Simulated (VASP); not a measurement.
# NiAu3 (Pm-3m) in VASP: a series of runs

The runs below take NiAu3 through single point, with PBEsol.

Program: VASP 6.6.1. These are calculated values, not measurements. Logs are shortened: lines on timing, memory, paths and dates and some standing lists are left out, and cuts for length are marked.

## 1. The cell of the first run

It takes space group Pm-3m (No. 221, cubic). The conventional cell has a = 4.107 Å, b = 4.107 Å, c = 4.107 Å, α = 90.00°, β = 90.00°, γ = 90.00°. Within 3.8 Å of Au (site symmetry 4/mmm) lie 8 Au at 2.90 Å and 4 Ni at 2.90 Å. Within 3.8 Å of Ni (site symmetry m-3m) lie 12 Au at 2.90 Å.

## 2. Single point, PBEsol, collinear spin, ferromagnetic start (17.32 Å³/atom)

Input file INCAR:

```
ALGO = Fast
EDIFF = 1E-6
ENCUT = 520
GGA = PS
ISIF = 2
ISMEAR = -1
ISPIN = 2
LASPH = T
LCHARG = F
LMAXMIX = 4
LORBIT = 11
LREAL = F
LWAVE = F
MAGMOM = 0 0 0 1
NBANDS = 34
NELM = 150
PREC = Accurate
SIGMA = 0.05
```

Input file KPOINTS:

```
k-points
0
Gamma
  7 7 7
```

Input file POSCAR:

```
NiAu3
1.0
    4.1071717437      0.0000000000      0.0000000000
    0.0000000000      4.1071717437      0.0000000000
    0.0000000000      0.0000000000      4.1071717437
Au Ni
3 1
Direct
    0.5000000000      0.5000000000      0.0000000000
    0.0000000000      0.5000000000      0.5000000000
    0.5000000000      0.0000000000      0.5000000000
    0.0000000000      0.0000000000      0.0000000000
```

Potentials or basis: VASP PAW PBE potentials, release 64 (Au, Ni).

On the command line:

```
$ cat potpaw_PBE.64/Au/POTCAR potpaw_PBE.64/Ni/POTCAR > POTCAR
$ mpirun -np 1 vasp_std > vasp.out
```

OUTCAR:

```text
EDIFF = 1E-6
   ENCUT = 520
   GGA = PS
   ISIF = 2
   ISMEAR = -1
   ISPIN = 2
   LASPH = T
   LORBIT = 11
   LREAL = F
   NELM = 150
   PREC = Accurate

 ion  position               nearest neighbor table
   1  0.500  0.500  0.000-   2 2.90   3 2.90   4 2.90   2 2.90   3 2.90   3 2.90   4 2.90   3 2.90
                             2 2.90   4 2.90   2 2.90   4 2.90
   2  0.000  0.500  0.500-   1 2.90   3 2.90   4 2.90   1 2.90   4 2.90   3 2.90   4 2.90   4 2.90
                             1 2.90   3 2.90   1 2.90   3 2.90
   3  0.500  0.000  0.500-   1 2.90   2 2.90   4 2.90   1 2.90   4 2.90   1 2.90   2 2.90   1 2.90
                             2 2.90   4 2.90   4 2.90   2 2.90
   4  0.000  0.000  0.000-   1 2.90   2 2.90   3 2.90   2 2.90   3 2.90   1 2.90   2 2.90   2 2.90
                             1 2.90   3 2.90   3 2.90   1 2.90

  LATTYP: Found a simple cubic cell.
 ALAT       =     4.1071717437

  Lattice vectors:

 A1 = (   4.1071717437,   0.0000000000,   0.0000000000)
 A2 = (   0.0000000000,   4.1071717437,   0.0000000000)
 A3 = (   0.0000000000,   0.0000000000,   4.1071717437)

Analysis of symmetry for initial positions (statically):
=====================================================================
 Subroutine PRICEL returns:
 Original cell was already a primitive cell.

 Routine SETGRP: Setting up the symmetry group for a
 simple cubic supercell.

 Subroutine GETGRP returns: Found 48 space group operations
 (whereof 48 operations were pure point group operations)
 out of a pool of 48 trial point group operations.

The static configuration has the point symmetry O_h .

Analysis of symmetry for dynamics (positions and initial velocities):
=====================================================================
 Subroutine PRICEL returns:
 Original cell was already a primitive cell.

 Routine SETGRP: Setting up the symmetry group for a
 simple cubic supercell.

 Subroutine GETGRP returns: Found 48 space group operations
 (whereof 48 operations were pure point group operations)
 out of a pool of 48 trial point group operations.

The dynamic configuration has the point symmetry O_h .

Analysis of structural, dynamic, and magnetic symmetry:
=====================================================================
 Subroutine PRICEL returns:
 Original cell was already a primitive cell.

 Routine SETGRP: Setting up the symmetry group for a
 simple cubic supercell.

 Subroutine GETGRP returns: Found 48 space group operations
 (whereof 48 operations were pure point group operations)
 out of a pool of 48 trial point group operations.

The overall configuration has the point symmetry O_h .

 Subroutine INISYM returns: Found 48 space group operations
 (whereof 48 operations are pure point group operations),
 and found     1 'primitive' translations

----------------------------------------------------------------------------------------

                                     Primitive cell

  volume of cell :      69.2833

  direct lattice vectors                    reciprocal lattice vectors
     4.107171744  0.000000000  0.000000000     0.243476548  0.000000000  0.000000000
     0.000000000  4.107171744  0.000000000     0.000000000  0.243476548  0.000000000
     0.000000000  0.000000000  4.107171744     0.000000000  0.000000000  0.243476548

  length of vectors
     4.107171744  4.107171744  4.107171744     0.243476548  0.243476548  0.243476548

  position of ions in fractional coordinates (direct lattice)
     0.500000000  0.500000000  0.000000000
     0.000000000  0.500000000  0.500000000
     0.500000000  0.000000000  0.500000000
     0.000000000  0.000000000  0.000000000

  ion indices of the primitive-cell ions
   primitive index   ion index
                 1           1
                 2           2
                 3           3
                 4           4

----------------------------------------------------------------------------------------

 KPOINTS: k-points

Automatic generation of k-mesh.
 Grid dimensions read from file:
 generate k-points for:    7    7    7

 Generating k-lattice:

  Cartesian coordinates                     Fractional coordinates (reciprocal lattice)
     0.034782364  0.000000000  0.000000000     0.142857143  0.000000000  0.000000000
     0.000000000  0.034782364  0.000000000     0.000000000  0.142857143  0.000000000
     0.000000000  0.000000000  0.034782364     0.000000000  0.000000000  0.142857143

  Length of vectors
     0.034782364  0.034782364  0.034782364

  Shift w.r.t. Gamma in fractional coordinates (k-lattice)
     0.000000000  0.000000000  0.000000000

 Subroutine IBZKPT returns following result:
 ===========================================

 Found     20 irreducible k-points:

 Following reciprocal coordinates:
            Coordinates               Weight
  0.000000  0.000000  0.000000      1.000000
  0.142857  0.000000  0.000000      6.000000
  0.285714  0.000000  0.000000      6.000000
  0.428571  0.000000  0.000000      6.000000
  0.142857  0.142857  0.000000     12.000000
  0.285714  0.142857  0.000000     24.000000
[... 12 lines left out ...]
  0.428571  0.428571  0.285714     24.000000
  0.428571  0.428571  0.428571      8.000000
   k-points           NKPTS =     20   k-points in BZ     NKDIM =     20   number of bands    NBANDS=     34
   number of dos      NEDOS =    301   number of ions     NIONS =      4
   total plane-waves  NPLWV =  32768
   dimension x,y,z NGX =    32 NGY =   32 NGZ =   32
   dimension x,y,z NGXF=    64 NGYF=   64 NGZF=   64
   ions per type =               3   1
   NGX,Y,Z   is equivalent  to a cutoff of  12.95, 12.95, 12.95 a.u.
   NGXF,Y,Z  is equivalent  to a cutoff of  25.91, 25.91, 25.91 a.u.
 SYSTEM =  unknown system
   PREC   = accura    normal or accurate (medium, high low for compatibility)
   ISTART =      0    job   : 0-new  1-cont  2-samecut
   ICHARG =      2    charge: 1-file 2-atom 10-const
   ISPIN  =      2    spin polarized calculation?
   LNONCOLLINEAR =      F non collinear calculations
   LSORBIT =      F    spin-orbit coupling
   LASPH  =      T    aspherical Exc in radial PAW
   ENCUT  =  520.0 eV  38.22 Ry    6.18 a.u.   7.64  7.64  7.64*2*pi/ulx,y,z
   NELM   =    150;   NELMIN=  2; NELMDL= -5     # of ELM steps
   EDIFF  = 0.1E-05   stopping-criterion for ELM
   LREAL  =      F    real-space projection
   EDIFFG = 0.1E-04   stopping-criterion for IOM
   NSW    =      0    number of steps for IOM
   IBRION =     -1    ionic relax: 0-MD 1-quasi-New 2-CG
   NFREE  =      0    steps in history (QN), initial steepest desc. (CG)
   ISIF   =      2    stress and relaxation
   ISYM   =      2    0-nonsym 1-usesym 2-fastsym
   POTIM  = 0.5000    time-step for ionic-motion
   TEBEG  =    0.0;   TEEND  =   0.0 temperature during run
   PSTRESS=    0.0 pullay stress
   NELECT =      43.0000    total number of electrons
   NUPDOWN=      -1.0000    fix difference up-down
   EMIN   =  10.00;   EMAX   =-10.00  energy-range for DOS
   EFERMI =   0.00;   METHOD = LEGACY
   ISMEAR =    -1;   SIGMA  =   0.05  broadening in eV -4-tet -1-fermi 0-gaus
   EFERMI_NEDOS =   21; number of points for ismear=-14 and -15
   IALGO  =     68    algorithm
   IMIX   =      4    mixing-type and parameters
     AMIX     =   0.40;   BMIX     =  1.00
     AMIX_MAG =   1.60;   BMIX_MAG =  1.00
  volume/ion in A,a.u.               =      17.32       116.89
  Fermi-wavevector in a.u.,A,eV,Ry     =   1.396437  2.638884 26.531867  1.950037
  Thomas-Fermi vector in A             =   2.519792
   LORBIT       =     11    0 simple, 1 ext, 2 COOP (PROOUT), +10 PAW based schemes
   GGA     = PS    functional components
   LHFCALC =     F    Hartree Fock is set to
   AEXX    =    0.0000 exact exchange contribution
   IVDW    =     0    specifies the selected vdW correction
   LEPSILON=     F    determine dielectric tensor
   LRPA    =     F    only Hartree local field effects (RPA)
 spin polarized calculation
 RMM-DIIS sequential band-by-band and
  energy-cutoff  :      520.00
  volume of cell :       69.28
 maximum number of plane-waves:      1876
 NGX is ok and might be reduce to    32
   NGX = 15   NGY = 15   NGZ = 15

 number of electron      43.0000005 magnetization       0.0014300

 number of electron      43.0000005 magnetization      -0.0005968

 Free energy of the ion-electron system (eV)
  ---------------------------------------------------
  ext. energy  EPLUGINS =         0.00000000
  ---------------------------------------------------
  free energy    TOTEN  =       -17.19089863 eV

  energy without entropy =      -17.16863045  energy(sigma->0) =      -17.17976454

 E-fermi :   7.5322     XC(G=0): -12.3310

 val. band max:        7.4778567918   @ k =   0.4286   0.2857   0.2857
 cond. band min:       7.6174851024   @ k =   0.4286   0.4286   0.0000
 fundamental gap:      0.1396283106
 Fermi energy:         7.5322335635

 spin component 1

 k-point     1 :       0.0000    0.0000    0.0000
  band No.  band energies     occupation
      1      -1.2419      1.00000
      2       1.1309      1.00000
      3       1.8199      1.00000
      4       1.8199      1.00000
      5       1.8199      1.00000
      6       1.9586      1.00000
[... 25 lines left out ...]
     32      18.4323      0.00000
     33      18.4323      0.00000

 k-point     2 :       0.1429    0.0000    0.0000
  band No.  band energies     occupation
      1      -1.0209      1.00000
      2       1.2570      1.00000
      3       1.8743      1.00000
      4       1.9302      1.00000
      5       1.9302      1.00000
      6       1.9879      1.00000
[... 25 lines left out ...]
     32      18.5082      0.00000
     33      18.5082      0.00000
[... 610 lines left out ...]
     32      22.7960      0.00000
     33      22.9528      0.00000

 k-point    20 :       0.4286    0.4286    0.4286
  band No.  band energies     occupation
      1       1.2754      1.00000
      2       1.4381      1.00000
      3       1.4381      1.00000
      4       1.4630      1.00000
      5       3.2188      1.00000
      6       3.2188      1.00000
[... 25 lines left out ...]
     32      22.8555      0.00000
     33      23.5730      0.00000
 Fermi energy:         7.5322335635

 spin component 2

 k-point     1 :       0.0000    0.0000    0.0000
  band No.  band energies     occupation
      1      -1.2418      1.00000
      2       1.1310      1.00000
      3       1.8199      1.00000
      4       1.8199      1.00000
      5       1.8199      1.00000
      6       1.9587      1.00000
[... 25 lines left out ...]
     32      18.4323      0.00000
     33      18.4323      0.00000

 k-point     2 :       0.1429    0.0000    0.0000
  band No.  band energies     occupation
      1      -1.0209      1.00000
      2       1.2571      1.00000
      3       1.8743      1.00000
      4       1.9302      1.00000
      5       1.9302      1.00000
      6       1.9879      1.00000
[... 25 lines left out ...]
     32      18.5082      0.00000
     33      18.5082      0.00000
[... 610 lines left out ...]
     32      22.7960      0.00000
     33      22.9526      0.00000

 k-point    20 :       0.4286    0.4286    0.4286
  band No.  band energies     occupation
      1       1.2754      1.00000
      2       1.4381      1.00000
      3       1.4381      1.00000
      4       1.4630      1.00000
      5       3.2188      1.00000
      6       3.2188      1.00000
[... 25 lines left out ...]
     32      22.8557      0.00000
     33      23.5855      0.00000
 [bands above 33 left out]

------------------------ aborting loop because EDIFF is reached ----------------------------------------

  FORCE on cell =-STRESS in cart. coord.  units (eV):
  Direction    XX          YY          ZZ          XY          YZ          ZX
  --------------------------------------------------------------------------------------
  -------------------------------------------------------------------------------------
  Total       -6.7308636     -6.7308636     -6.7308636      0.0000000     -0.0000000     -0.0000000
  in kB     -155.6513111   -155.6513111   -155.6513111      0.0000000     -0.0000000     -0.0000000
  external PRESSURE =    -155.6513111 kB  Pullay stress =       0.0000000 kB

 VOLUME and BASIS-vectors are now :
 -----------------------------------------------------------------------------
  energy-cutoff  :      520.00
  volume of cell :       69.28
      direct lattice vectors                 reciprocal lattice vectors
     4.107171744  0.000000000  0.000000000     0.243476548  0.000000000  0.000000000
     0.000000000  4.107171744  0.000000000     0.000000000  0.243476548  0.000000000
     0.000000000  0.000000000  4.107171744     0.000000000  0.000000000  0.243476548

 POSITION                                       TOTAL-FORCE (eV/Angst)
 -----------------------------------------------------------------------------------
      2.05359      2.05359      0.00000         0.000000      0.000000      0.000000
      0.00000      2.05359      2.05359         0.000000      0.000000      0.000000
      2.05359      0.00000      2.05359         0.000000      0.000000      0.000000
      0.00000      0.00000      0.00000         0.000000      0.000000      0.000000
 -----------------------------------------------------------------------------------
    total drift:                                0.000000     -0.000000     -0.000000

  FREE ENERGIE OF THE ION-ELECTRON SYSTEM (eV)
  ---------------------------------------------------
  free  energy   TOTEN  =       -17.1908986296 eV

  energy  without entropy=      -17.1686304471  energy(sigma->0) =      -17.17976454

 total charge

# of ion       s       p       d       tot
------------------------------------------
    1        0.543   0.324   8.705   9.573
    2        0.543   0.324   8.705   9.573
    3        0.543   0.324   8.705   9.573
    4        0.310   0.240   8.380   8.930
--------------------------------------------------
tot          1.940   1.213  34.496  37.648

 magnetization (x)

# of ion       s       p       d       tot
------------------------------------------
    1        0.000   0.000   0.000   0.000
    2        0.000   0.000   0.000   0.000
    3        0.000   0.000   0.000   0.000
    4       -0.000   0.000  -0.001  -0.001
--------------------------------------------------
tot          0.000   0.000  -0.001  -0.001
```

Wall time 2.5 min (1 thread of Intel Xeon 8259CL, shared host); peak memory 0.25 GiB.

Results:

| Property | Result |
| --- | --- |
| Free energy | -17.1909 eV |
| Pressure | -15.6 GPa |
| Net moment | 0.00 μB per cell |
| Valence electrons inside the program's atomic spheres | Au 9.57; Ni 8.93 |

Caveat: the cell stands under tension; the moments typed at the start vanished in this run; the PAW data sets were made with another functional, which shifts forces and pressure a little; spin-orbit coupling is left out, which moves the levels of the heavy elements.

(Part 1 of 2 ends here.)
